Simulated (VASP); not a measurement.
# ZrGe2S in VASP: notebook, part 2 of 2

VASP 6.6.1.

### Step 4. Relaxation of the atoms, PBE+D3

Contents of INCAR:

```
SYSTEM = ZrGe2S
PREC = Accurate
ENCUT = 520
EDIFF = 1E-7
ISMEAR = -1
SIGMA = 0.05
LREAL = .FALSE.
LASPH = .TRUE.
NELM = 100
ALGO = Normal
ISIF = 2
LWAVE = .FALSE.
LCHARG = .FALSE.
LDIPOL = .TRUE.
IDIPOL = 3
DIPOL = 0.5 0.5 0.500
GGA = PE
IVDW = 11
IBRION = 2
NSW = 40
EDIFFG = -0.01
```

Contents of KPOINTS:

```
Automatic mesh
0
G
  5 5 1
  0 0 0
```

Contents of POSCAR:

```
ZrGe2S
1.0
    3.6260000000      0.0000000000      0.0000000000
    0.0000000000      3.6260000000      0.0000000000
    0.0000000000      0.0000000000     23.0190000000
Ge Zr S
4 2 2
Selective dynamics
Direct
    0.0000000000      0.0000000000      0.3258178027  F F F
    0.5000000000      0.5000000000      0.3258178027  F F F
    0.0000000000      0.0000000000      0.6741821973  T T T
    0.5000000000      0.5000000000      0.6741821973  T T T
    0.0000000000      0.5000000000      0.4219663756  F F F
    0.5000000000      0.0000000000      0.5780336244  T T T
    0.5000000000      0.0000000000      0.4574995439  F F F
    0.0000000000      0.5000000000      0.5425004561  T T T
```

Potentials or basis: VASP PAW PBE potentials, release 64 (Ge_d, Zr_sv, S).

Launch:

```
cat potpaw_PBE.64/Ge_d/POTCAR potpaw_PBE.64/Zr_sv/POTCAR potpaw_PBE.64/S/POTCAR > POTCAR
mpirun -np 1 vasp_std > vasp.out
```

OUTCAR:

```text
SYSTEM = ZrGe2S
   PREC = Accurate
   ENCUT = 520
   EDIFF = 1E-7
   ISMEAR = -1
   LREAL = .FALSE.
   LASPH = .TRUE.
   NELM = 100
   ISIF = 2
   GGA = PE
   IVDW = 11
   IBRION = 2
   NSW = 40
   EDIFFG = -0.01
 IVDW          = 11

 ion  position               nearest neighbor table
   1  0.000  0.000  0.326-   2 2.56   2 2.56   2 2.56   2 2.56   5 2.86   5 2.86
   2  0.500  0.500  0.326-   1 2.56   1 2.56   1 2.56   1 2.56   5 2.86   5 2.86
   3  0.000  0.000  0.674-   4 2.56   4 2.56   4 2.56   4 2.56   6 2.86   6 2.86
   4  0.500  0.500  0.674-   3 2.56   3 2.56   3 2.56   3 2.56   6 2.86   6 2.86
   5  0.000  0.500  0.422-   7 2.69   7 2.69   7 2.69   7 2.69   8 2.77   1 2.86   2 2.86   2 2.86
                             1 2.86
   6  0.500  0.000  0.578-   8 2.69   8 2.69   8 2.69   8 2.69   7 2.77   3 2.86   3 2.86   4 2.86
                             4 2.86
   7  0.500  0.000  0.457-   5 2.69   5 2.69   5 2.69   5 2.69   6 2.77
   8  0.000  0.500  0.543-   6 2.69   6 2.69   6 2.69   6 2.69   5 2.77

  LATTYP: Found a simple tetragonal cell.
 ALAT       =     3.6260000000
 C/A-ratio  =     6.3483177055

  Lattice vectors:

 A1 = (   3.6260000000,   0.0000000000,   0.0000000000)
 A2 = (   0.0000000000,   3.6260000000,   0.0000000000)
 A3 = (   0.0000000000,   0.0000000000,  23.0190000000)

Analysis of symmetry for initial positions (statically):
=====================================================================
 Subroutine PRICEL returns:
 Original cell was already a primitive cell.

 Routine SETGRP: Setting up the symmetry group for a
 simple tetragonal supercell.

 Subroutine GETGRP returns: Found 16 space group operations
 (whereof  8 operations were pure point group operations)
 out of a pool of 16 trial point group operations.

The static configuration has the point symmetry D_2d.
 The point group associated with its full space group is D_4h.

Analysis of symmetry for dynamics (positions and initial velocities):
=====================================================================
 Subroutine PRICEL returns:
 Original cell was already a primitive cell.

 Routine SETGRP: Setting up the symmetry group for a
 simple tetragonal supercell.
[... 156 lines left out ...]

 Free energy of the ion-electron system (eV)
  ---------------------------------------------------
  ext. energy  EPLUGINS =         0.00000000
  ---------------------------------------------------
  free energy    TOTEN  =       -47.71999249 eV

  energy without entropy =      -47.66806018  energy(sigma->0) =      -47.69402634

------------------------ aborting loop because EDIFF is reached ----------------------------------------

 Edisp (eV)   -1.78488

 E8    (eV) :    -1.0994
[... 123 lines left out ...]
  FREE ENERGIE OF THE ION-ELECTRON SYSTEM (eV)
  ---------------------------------------------------
  free  energy   TOTEN  =       -49.6191357769 eV

  energy  without entropy=      -49.5784195401  energy(sigma->0) =      -49.59877766

 vacuum level on the upper side and lower side of the slab       (xc-potential included)        -0.044         0.025

 dipolmoment           0.000000      0.000000      0.012829 electrons x Angstroem

[... ionic steps 4 to 10 ...]

--------------------------------------- Ionic step       11  -------------------------------------------

 number of electron      92.0000055 magnetization

------------------------ aborting loop because EDIFF is reached ----------------------------------------
[... 87 lines left out ...]
--------------------------------------- Ionic step       13  -------------------------------------------

 number of electron      92.0000049 magnetization

 dipolmoment           0.000000      0.000000     -0.005317 electrons x Angstroem

 Free energy of the ion-electron system (eV)
  ---------------------------------------------------
  ext. energy  EPLUGINS =         0.00000000
  ---------------------------------------------------
  free energy    TOTEN  =       -47.85233218 eV

  energy without entropy =      -47.81035018  energy(sigma->0) =      -47.83134118

 E-fermi :   1.1816     XC(G=0):  -6.0533

 val. band max:        1.1581599309   @ k =   0.0000   0.0000   0.0000
 cond. band min:       1.2406062803   @ k =   0.4000   0.2000   0.0000
 fundamental gap:      0.0824463493
 Fermi energy:         1.1815657197

 k-point     1 :       0.0000    0.0000    0.0000
  band No.  band energies     occupation
      1     -48.0893      2.00000
      2     -47.9190      2.00000
      3     -26.1759      2.00000
      4     -26.0562      2.00000
      5     -26.0562      2.00000
      6     -26.0145      2.00000
[... 337 lines left out ...]
     54       4.8998      0.00000
     55       5.7290      0.00000

------------------------ aborting loop because EDIFF is reached ----------------------------------------

 vacuum level on the upper side and lower side of the slab       (xc-potential included)        -0.176        -0.102

 Edisp (eV)   -1.77412

 E8    (eV) :    -1.0881

  FORCE on cell =-STRESS in cart. coord.  units (eV):
  Direction    XX          YY          ZZ          XY          YZ          ZX
  --------------------------------------------------------------------------------------
  -------------------------------------------------------------------------------------
  Total      -0.17584    -0.17584     1.55839     0.00000     0.00000     0.00000
  in kB      -0.93087    -0.93087     8.24980     0.00000     0.00000     0.00000
  external pressure =        2.13 kB  Pullay stress =        0.00 kB
[... 23 lines left out ...]
  FREE ENERGIE OF THE ION-ELECTRON SYSTEM (eV)
  ---------------------------------------------------
  free  energy   TOTEN  =       -49.6264550083 eV

  energy  without entropy=      -49.5844730085  energy(sigma->0) =      -49.60546401

 reached required accuracy - stopping structural energy minimisation

 vacuum level on the upper side and lower side of the slab         6.134         6.209
```

OSZICAR:

```text
N       E                     dE             d eps       ncg     rms          rms(c)
DAV:   1     0.122360821086E+04    0.12236E+04   -0.45086E+04   900   0.297E+03
DAV:   2     0.170333394060E+03   -0.10533E+04   -0.10217E+04   708   0.936E+02
DAV:   3    -0.287025730044E+02   -0.19904E+03   -0.19513E+03   845   0.240E+02
[... 161 lines left out ...]
DAV:   3    -0.478523342476E+02    0.14235E-02   -0.14987E-02   993   0.147E-01    0.172E-02
DAV:   4    -0.478523325932E+02    0.16544E-05   -0.94613E-05   864   0.276E-02    0.103E-02
DAV:   5    -0.478523326635E+02   -0.70329E-07   -0.51426E-06   856   0.813E-03    0.671E-03
DAV:   6    -0.478523322352E+02    0.42837E-06   -0.58614E-06   801   0.545E-03    0.304E-03
DAV:   7    -0.478523321827E+02    0.52516E-07   -0.71028E-07   624   0.251E-03
  13 F= -.49626455E+02 E0= -.49605464E+02  d E =-.989319E-04
```

CONTCAR:

```text
ZrGe2S
   1.00000000000000
     3.6259999999999999    0.0000000000000000    0.0000000000000000
     0.0000000000000000    3.6259999999999999    0.0000000000000000
     0.0000000000000000    0.0000000000000000   23.0189999999999984
  Ge              Zr              S
     4     2     2
Selective dynamics
Direct
     0.0000000000000000    0.0000000000000000    0.3258178027000014   F   F   F
     0.5000000000000000    0.5000000000000000    0.3258178027000014   F   F   F
     0.0000000000000000    0.0000000000000000    0.6774348322769312   T   T   T
     0.5000000000000000    0.5000000000000000    0.6774348322769312   T   T   T
     0.0000000000000000    0.5000000000000000    0.4219663756000003   F   F   F
     0.5000000000000000    0.0000000000000000    0.5727218557296039   T   T   T
     0.5000000000000000    0.0000000000000000    0.4574995438999991   F   F   F
     0.0000000000000000    0.5000000000000000    0.5411886308205960   T   T   T

  0.00000000E+00  0.00000000E+00  0.00000000E+00
  0.00000000E+00  0.00000000E+00  0.00000000E+00
  0.00000000E+00  0.00000000E+00  0.00000000E+00
  0.00000000E+00  0.00000000E+00  0.00000000E+00
  0.00000000E+00  0.00000000E+00  0.00000000E+00
  0.00000000E+00  0.00000000E+00  0.00000000E+00
  0.00000000E+00  0.00000000E+00  0.00000000E+00
  0.00000000E+00  0.00000000E+00  0.00000000E+00
```

Run time: 11 min. Hardware: 1 thread of Intel Xeon 6975P-C (Granite Rapids), shared host; peak memory 0.45 GiB.

What came out:

```
Free energy                : -49.6265 eV
Energy gained by relaxing  : 15.2 meV/atom
Ionic steps                : 13
Band gap on the k mesh     : none (metal or under the smearing width)
Dispersion energy per atom : -0.222 eV
```

Step by step:
| step | energy change (eV) | largest force (eV/Å) | pressure (GPa) |
| --- | --- | --- | --- |
| 1 | 0.0000 | 1.3508 | 0.44 |
| 2 | -0.0834 | 1.2947 | 0.36 |
| 3 | -0.1143 | 1.2212 | 0.36 |
| 4 | -0.1147 | 1.2286 | 0.36 |
| 5 | -0.1191 | 1.1907 | 0.32 |
| 6 | -0.1212 | 1.1336 | 0.28 |
| 7 | -0.1212 | 1.1358 | 0.28 |
| 8 | -0.1213 | 1.1384 | 0.27 |
| 9 | -0.1214 | 1.1460 | 0.25 |
| 10 | -0.1214 | 1.1609 | 0.21 |
| 11 | -0.1215 | 1.1544 | 0.22 |
| 12 | -0.1216 | 1.1561 | 0.22 |
| 13 | -0.1216 | 1.1585 | 0.21 |

Final structure:
```yaml
crystal:
  lattice:
    - [3.62600, 0.00000, 0.00000]
    - [0.00000, 3.62600, 0.00000]
    - [0.00000, 0.00000, 23.01900]
  atoms:
    - { symbol: Ge, position: [0.00000, 0.00000, 0.32582] }
    - { symbol: Ge, position: [0.50000, 0.50000, 0.32582] }
    - { symbol: Ge, position: [0.00000, 0.00000, 0.67743] }
    - { symbol: Ge, position: [0.50000, 0.50000, 0.67743] }
    - { symbol: Zr, position: [0.00000, 0.50000, 0.42197] }
    - { symbol: Zr, position: [0.50000, 0.00000, 0.57272] }
    - { symbol: S, position: [0.50000, 0.00000, 0.45750] }
    - { symbol: S, position: [0.00000, 0.50000, 0.54119] }
```

### Step 5. The runs side by side

```tsv
level	gap on the mesh (eV)
PBE	none
PBE+D2	none
PBE+D3	none
```

Alike in all rows: task relaxation of the atoms; potentials or basis VASP PAW PBE potentials, release 64 (Ge_d, Zr_sv, S); no spin polarisation; cell atoms relaxed; k mesh 5 × 5 × 1; cutoff (eV) 520; smearing fermi-dirac 0.05 eV.

Caveats: without dispersion, layers of such crystals drift apart on relaxing, which shifts levels and gaps (some runs); volumes and pressures include the vacuum (some runs); atom-pairwise D2, TS and ULG terms overbind metals (some runs).

Total energies depend on the potentials used, so only differences within one code and one set of settings carry meaning.
